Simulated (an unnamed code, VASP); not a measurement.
# Cross-check of Si23GeO48 (Ge_Si) between VASP and the unnamed code

One calculation is typed for both programs; each brings its own data sets. How far apart do they land? The cell is taken from a series of runs on this material, whose earlier steps may have relaxed, scaled, displaced or heated it; both programs get it as it stands.

Calculated with the unnamed code; plane waves, with VASP 6.6.1 beside it; PBE0 form with 40 % exact exchange.

### Step 1. Starting point

The cell holds 72 atoms: 23 Si, 48 O and 1 Ge. Cell: a = 9.842 Å, b = 9.842 Å, c = 10.833 Å, α = 90.0°, β = 90.0°, γ = 120.0°. It derives from SiO2 (SiO2 (P3_121)). Nearest the centre at fractional (0.266, 0.266, 0.500): Ge72 at 0.04 Å, O33 at 1.70 Å, O24 at 1.71 Å, O31 at 1.74 Å, O29 at 1.75 Å, Si2 at 3.08 Å, Si5 at 3.08 Å, Si11 at 3.12 Å.

As a file:

```
Si O Ge
1.0
     9.84220    0.00000    0.00000
    -4.92110    8.52360    0.00000
     0.00000    0.00000   10.83307
Si O Ge
23 48 1
Direct
  0.26760 0.26728 0.99976
  0.00029 0.23366 0.32990
  0.23697 0.00210 0.16743
  0.00240 0.23662 0.83210
  0.23398 0.99991 0.66962
  0.26551 0.76617 0.00097
  0.00027 0.73617 0.33255
  0.23492 0.50038 0.16688
  0.26430 0.76941 0.50107
  0.99865 0.73164 0.83389
  0.23469 0.50692 0.66724
  0.76649 0.26519 0.99856
  0.50729 0.23437 0.33228
  0.73200 0.99835 0.16564
  0.76976 0.26395 0.49846
  0.50069 0.23457 0.83264
  0.73649 0.99990 0.66698
  0.76350 0.76318 0.99976
  0.49749 0.73539 0.33459
  0.73719 0.49966 0.16511
  0.76359 0.76324 0.49976
  0.49996 0.73684 0.83442
  0.73572 0.49712 0.66494
  0.13484 0.20028 0.38071
  0.29577 0.42866 0.06063
  0.07095 0.36653 0.22385
  0.20986 0.13571 0.10651
  0.36797 0.07394 0.27513
  0.44625 0.29823 0.44438
  0.13600 0.20950 0.89303
  0.29858 0.44589 0.55517
  0.07425 0.36759 0.72438
  0.20059 0.13445 0.61879
  0.36683 0.07059 0.77569
  0.42897 0.29546 0.93887
  0.13288 0.70785 0.39408
  0.29431 0.92818 0.06048
  0.07468 0.86862 0.22653
  0.20820 0.63509 0.10790
  0.36388 0.57252 0.27580
  0.42541 0.79544 0.44129
  0.13254 0.70506 0.89511
  0.29226 0.93310 0.55756
  0.07301 0.86274 0.72711
  0.20589 0.64244 0.61178
  0.36434 0.57573 0.77554
  0.42802 0.79633 0.94127
  0.64283 0.20558 0.38773
  0.79665 0.42771 0.05825
  0.57609 0.36405 0.22401
  0.70541 0.13225 0.10444
  0.86313 0.07269 0.27240
  0.93346 0.29189 0.44199
  0.63538 0.20785 0.89165
  0.79580 0.42505 0.55825
  0.57283 0.36349 0.72370
  0.70817 0.13250 0.60543
  0.86891 0.07432 0.77301
  0.92849 0.29398 0.93903
  0.63093 0.70686 0.39408
  0.79120 0.92451 0.05994
  0.57031 0.86549 0.22636
  0.70576 0.63149 0.10632
  0.86854 0.57412 0.27190
  0.92500 0.79318 0.43838
  0.63179 0.70540 0.89322
  0.79352 0.92463 0.56116
  0.57443 0.86816 0.72762
  0.70718 0.63055 0.60543
  0.86579 0.56994 0.77319
  0.92482 0.79088 0.93957
  0.26968 0.26933 0.49977
```

### Step 2. The unnamed code: single point, PBE0 form with 40 % exact exchange

The unnamed code runs on its PAW soft_1 files.

A single point takes one fixed geometry, so differences don't come from the geometry; what else differs is listed under the comparison.

Contents of input.yaml:

```yaml
crystal:
  checkpoint: "../q0.hrelax.run"
  host: checkpoint
basis:
  ecutwfc: 420
  xc_grid: 2
hamiltonian:
  xc: { preset: pbe0, exx: 0.4 }
  pseudopotentials: { kind: paw, paw: { folder: soft_1 } }
kpoints:
  mp_grid: { grid: [1, 1, 1] }
scf:
  occupations: { method: fermi_dirac, width: 0.01 }
  max_iter: 80
output:
  forces: true
  charged_corrections:
    epsilon: [2.49, 2.49, 2.52]
    static_epsilon: [4.64, 4.64, 4.86]
    defect_position: [0.265514, 0.265514, 0.5]
  eigenvalues: true
checkpoint:
  read: "../q0.hrelax.run"
  write: "../q0.hyb2.run"
  compress: false
  write_wavefunctions: false
  write_every: 100000
```

Launch:

```console
$ dft run input.yaml --threads 8 --pin off --max-ram 18841MiB --backend cpu --events-out ev --progress --plain --runs-dir out
```

Numbers of over 12 decimals in the logs are rounded to 6 here.

The program printed:

```text
Warning: checkpoint.read: hamiltonian.xc differs: saved hse06, current {"exchange":"pbe","correlation":"pbe","exx":{"coeff":0.4,"omega":null}}; the SCF iterates under this deck's functional from the saved state
Warning: checkpoint.read: where the exact-exchange loop starts from the saved orbitals it accepts no state on its first cycle, because this run solves another Hamiltonian than the state is shown to have been converged in: a small first step does not show that the loop stands at its own fixed point
crystal.checkpoint: the structure is that of <dir>, a `relax` run, at its step 4: its result, under hse06 at a charge of 0 e; 72 atoms read, 0 with a starting moment; this deck's functional is {"exchange":"pbe","correlation":"pbe","exx":{"coeff":0.4,"omega":null}}; crystal.structure_sha256 for this input is
Engine: dft, aarch64-unknown-linux-gnu
Pseudopotentials: kind: paw
Pseudopotential: Si, paw, valence charge 4, recommended cutoff 420 eV (normal), soft_1/Si.paw
Pseudopotential: O, paw, valence charge 6, recommended cutoff 420 eV (normal), soft_1/O.paw
Pseudopotential: Ge, paw, valence charge 14, recommended cutoff 420 eV (normal), soft_1/Ge.paw
Functional definition: unnamed
  parameter a_1 = 0.4
  exchange = (1 - a_1)*pbe_x + a_1*exact_x
  correlation = pbe_c
Crystal: 72 atoms, lattice volume = 908.797 Å³
Basis set: ecut = 420 eV, 17845 PW (Γ), exchange–correlation on 144×144×150 points (8 copies of the dense FFT grid, shifted against one another)
Bands: 269, of which v1, the nominal top of the filled ones, is band 197 counted from 1 (196 counted from 0)
Symmetry: 1 space group operations
Space group: P1 (ITA 1), of the structure as read, at distance tolerance 9.7e-5 Å
k-points: 1
Non-local potential: Si, projectors of the file, l = 0: 2, l = 1: 2, l = 2: 1
Non-local potential: O, projectors of the file, l = 0: 2, l = 1: 2, l = 2: 1
Non-local potential: Ge, projectors of the file, l = 0: 2, l = 1: 2, l = 2: 3, l = 3: 1
PAW form: soft (Blöchl's): semilocal exchange-correlation on the pseudo side does not see the compensation charge
PAW frozen core: Si, regenerated for the run's functional, and the local potential with it (the file was generated under x = pbe(κ = 0.804, μ = 0.219515), c = pbe(β = 0.066725))
PAW frozen core: O, regenerated for the run's functional, and the local potential with it (the file was generated under x = pbe(κ = 0.804, μ = 0.219515), c = pbe(β = 0.066725))
PAW frozen core: Ge, regenerated for the run's functional, and the local potential with it (the file was generated under x = pbe(κ = 0.804, μ = 0.219515), c = pbe(β = 0.066725))
PAW one-centre angular grid: Si, 110 points (default); XC on 64 Gauss nodes
PAW one-centre angular grid: O, 110 points (default); XC on 64 Gauss nodes
PAW one-centre angular grid: Ge, 590 points (default); XC on 64 Gauss nodes
Initial density: read from a saved state, or passed on in memory by an earlier SCF of this step, an earlier step, the calling program or the single point that the run made first
Initial wavefunctions: those read from a saved state, or passed on in memory by an earlier step or the calling program
Functional: x = 0.6 pbe(κ = 0.804, μ = 0.219515) + 0.4 exact, c = pbe(β = 0.066725)
Frozen-core exchange: fock
iter 1 solved again at ethr=1.41e-5 eV; its pass at ethr=1.00e-1 eV (dr2=5.57e-2 eV) is discarded
SCF iter   1: F=—  HF=-46261.905545 eV  |F-HF|=—  |Δ(HF+E_count)|=         —  Δρ=3.62e-3  dr2=8.96e-2  ethr=1.41e-5  ⟨swp⟩=6.0  Hψ=1588  notcnv=0
preconditioner: auto → none  [insulator: Δε(μ)=10.014 eV  Ē_g=22.222 eV  σ=0.010 eV  W_gap=1.00  n_scr=212 (ndim 8)  ℏωp=24.1 eV  f_vac=0.126  D(μ)=0.00/eV (n_scr^D=0)]
SCF iter   2: F=—  HF=-46261.869922 eV  |F-HF|=—  |Δ(HF+E_count)|=   3.56e-2  Δρ=1.97e-3  dr2=2.41e-2  ethr=1.41e-5  ⟨swp⟩=4.0  Hψ=651  notcnv=0
SCF iter   3: F=—  HF=-46261.949736 eV  |F-HF|=—  |Δ(HF+E_count)|=   7.98e-2  Δρ=9.78e-4  dr2=8.94e-3  ethr=2.90e-6  ⟨swp⟩=6.0  Hψ=862  notcnv=0
iter 4 solved again at ethr=1.33e-8 eV; its pass at ethr=2.08e-6 eV (dr2=5.25e-5 eV) is discarded
SCF iter   4: F=—  HF=-46261.946584 eV  |F-HF|=—  |Δ(HF+E_count)|=   3.15e-3  Δρ=1.11e-4  dr2=4.74e-4  ethr=1.33e-8  ⟨swp⟩=5.0  Hψ=1377  notcnv=0
SCF iter   5: F=—  HF=-46261.948753 eV  |F-HF|=—  |Δ(HF+E_count)|=   2.17e-3  Δρ=1.81e-4  dr2=2.91e-4  ethr=1.33e-8  ⟨swp⟩=5.0  Hψ=989  notcnv=0
SCF iter   6: F=-46261.948661 eV  HF=-46261.948665 eV  |F-HF|=3.52e-6  |Δ(HF+E_count)|=   8.81e-5  Δρ=2.39e-5  dr2=2.10e-5  ethr=1.33e-8  ⟨swp⟩=5.0  Hψ=803  notcnv=0
SCF 1 stopped early in 6 iterations: F = -46261.948661 eV  dr2 = 2.10e-5
  Residual-converged pass: ⟨swp⟩=3.0  Hψ=660  notcnv=0  max |occ|·‖R‖ = 5.3e-6 eV (tolerance 6.7e-6 eV)  dr2=2.10e-5  dr2_onsite=2.17e-7  max |Δocc| = 0.0e0
[...]
SCF iter   4: F=—  HF=-46261.948541 eV  |F-HF|=—  |Δ(HF+E_count)|=   5.43e-7  Δρ=4.37e-6  dr2=1.04e-7  ethr=3.47e-11  ⟨swp⟩=6.0  Hψ=902  notcnv=0  defer=9
SCF iter   5: F=—  HF=-46261.948541 eV  |F-HF|=—  |Δ(HF+E_count)|=   2.95e-8  Δρ=1.38e-6  dr2=1.11e-8  ethr=2.51e-11  ⟨swp⟩=11.0  Hψ=664  notcnv=0
SCF iter   6: F=—  HF=-46261.948541 eV  |F-HF|=—  |Δ(HF+E_count)|=   6.82e-9  Δρ=7.14e-7  dr2=1.80e-9  ethr=2.45e-12  ⟨swp⟩=10.0  Hψ=844  notcnv=0  defer=13
SCF iter   7: F=—  HF=-46261.948541 eV  |F-HF|=—  |Δ(HF+E_count)|=  2.84e-10  Δρ=2.34e-7  dr2=3.74e-10  ethr=1.66e-12 (applied; sched 1.00e-12)  ⟨swp⟩=7.0  Hψ=473  notcnv=0
SCF iter   8: F=-46261.948541 eV  HF=-46261.948541 eV  |F-HF|=4.07e-10  |Δ(HF+E_count)|=   1.32e-9  Δρ=2.65e-7  dr2=4.66e-10  ethr=1.65e-12 (applied; sched 1.00e-12)  ⟨swp⟩=13.0  Hψ=509  notcnv=0
SCF 2 converged in 8 iterations: F = -46261.948541 eV  dr2 = 4.66e-10
  Residual-converged pass: ⟨swp⟩=3.0  Hψ=642  notcnv=0  max |occ|·‖R‖ = 2.2e-7 eV (tolerance 2.7e-7 eV)  dr2=5.39e-10  dr2_onsite=2.73e-11  max |Δocc| = 0.0e0
hybrid outer 2: dexx = +7.604e-6 eV, tail = 9.19e-8 eV, Δε = 3.40e-3 eV (about 8.40e-5 eV left of the loop's levels), ΔF = 3.05e-3 eV/Å (tail 3.43e-4)
hybrid SCF converged: 2 outer / 14 inner (+0 warm-up), last move |dexx| = 7.60e-6 eV, tail = 9.19e-8 eV
Stability not checked: this state was not tested for a lower state beside it, because the functional holds exact exchange (a hybrid, or Hartree-Fock), whose exchange loop this test does not read (fock_operator; see scf.lower_state_search)
Free energy (F): -46261.948541 eV
Frozen-core exchange: fock
Harris-Foulkes:  -46261.948541 eV  (|F-HF|=4.07e-10)
Internal energy: -46261.948541 eV  (E = F + TS)
E sigma→0 (E₀):  -46261.948541 eV
Fermi energy:    4.725827 eV
--- Per-component energies (eV) ---
  E_band       = -3273.591933
  E_kinetic    = 9476.335012
  E_local      = -26462.227231  (includes V_loc(G=0)·N_el)
  E_nonlocal   = 3152.793425
  E_hartree    = 10080.858134
  E_xc         = -3080.299446
  E_vxc        = -3564.028480  (∫ρ·V_xc dr)
  E_exx        = -2116.384873  (= α·E_x^exact, valence–valence)
  E_paw        = -21342.027149  (= ΣΔE_a)
  E_vpaw       = -1805.452958  (= ΣTr[D̂ρ^β])
  E_aug_tail   = 0.039474  (compensation charges beyond the density's cutoff)
  E_ewald      = -15966.367156
  E_core_change = -4.668725  (= ΣΔE_core)
  E_smearing   = -0.000000  (= −TS)
  E_closure    = -0.000006  (closes the sum)
  Σ components = -46261.948541   (vs F -46261.948541, Δ=0.00e0)
--- Forces (eV/Å), atoms counted from 1 ---
  atom   1  Si     0.00241290     0.00442375    -0.00002868
  atom   2  Si     0.01200577    -0.02097793    -0.01294036
  atom   3  Si    -0.00713293    -0.00461627    -0.00361984
  atom   4  O     -0.08011362     0.20729397     0.17447187
  atom   5  O     -0.09852620    -0.15195839     0.09307749
  atom   6  O      0.18858750    -0.00914565     0.10290315
  atom   7  O      0.17406013     0.00713928    -0.09403436
  atom   8  O     -0.08307898     0.15573818    -0.09715901
  atom   9  O     -0.16684520    -0.18138247    -0.11398292
  atom  10  Ge     0.00493343     0.00875071    -0.00020183
  atom  11  Si    -0.00020170    -0.00839441     0.00340446
  atom  12  Si    -0.02440172     0.00017093     0.01286543
  atom  13  O     -0.08104158     0.15443880     0.09400728
  atom  14  O     -0.07355217    -0.23542442     0.11336017
  atom  15  O      0.17635719     0.00582723     0.09751557
  atom  16  O      0.21958566     0.03422387    -0.17388284
  atom  17  O     -0.10218651     0.15868744    -0.10319226
  atom  18  O     -0.08207183    -0.16148666    -0.09279808
  atom  19  Si     0.00417381     0.00446607     0.00306069
  atom  20  Si     0.00489277    -0.00457526     0.00240186
  atom  21  Si    -0.01147388     0.00508873    -0.00016447
  atom  22  O     -0.08492400     0.16444314     0.09357127
  atom  23  O     -0.09389567    -0.14937244     0.09763450
  atom  24  O      0.17774936    -0.00890354     0.09684155
[...]
atom  65  Si    -0.00107761    -0.00850092     0.00022100
  atom  66  Si    -0.00469513     0.00004862    -0.00058931
  atom  67  O     -0.08209600     0.16268351     0.09807603
  atom  68  O     -0.09775398    -0.14643006     0.09107032
  atom  69  O      0.17712877    -0.01076611     0.09450337
  atom  70  O      0.17213359     0.00869185    -0.09566931
  atom  71  O     -0.09411493     0.14824170    -0.09659398
  atom  72  O     -0.08245864    -0.15823089    -0.09076670
  max |Σ_I F_I| component: 1.42e-4 eV/Å
--- Band table (eV) ---
  k-point 0: bands = [... 193 lower, -0.3671, -0.3104, -0.3054, -0.2878, 9.7370, 11.2356, 11.9497, 12.1526, ... 68 higher]
```

Wall time 51 s (8 threads of Arm Neoverse V2, shared host); peak memory 2.3 GiB.

[end of part 1 of 2]

[Lines on the potential files, build, host, timing and source positions are cut from VASP's logs without a mark.]

[Logs are printed without paths, hosts, clocks, repeated set-up lines and the standing remarks that a program may print on its own settings, such as how far it seeks lower states.]

[Hosts, paths, dates, database ids (printed as entryN), source tags and the programs' standing remarks are cut or masked in the printed files.]

[VASP runs that did not converge can be left out without a line of their own.]
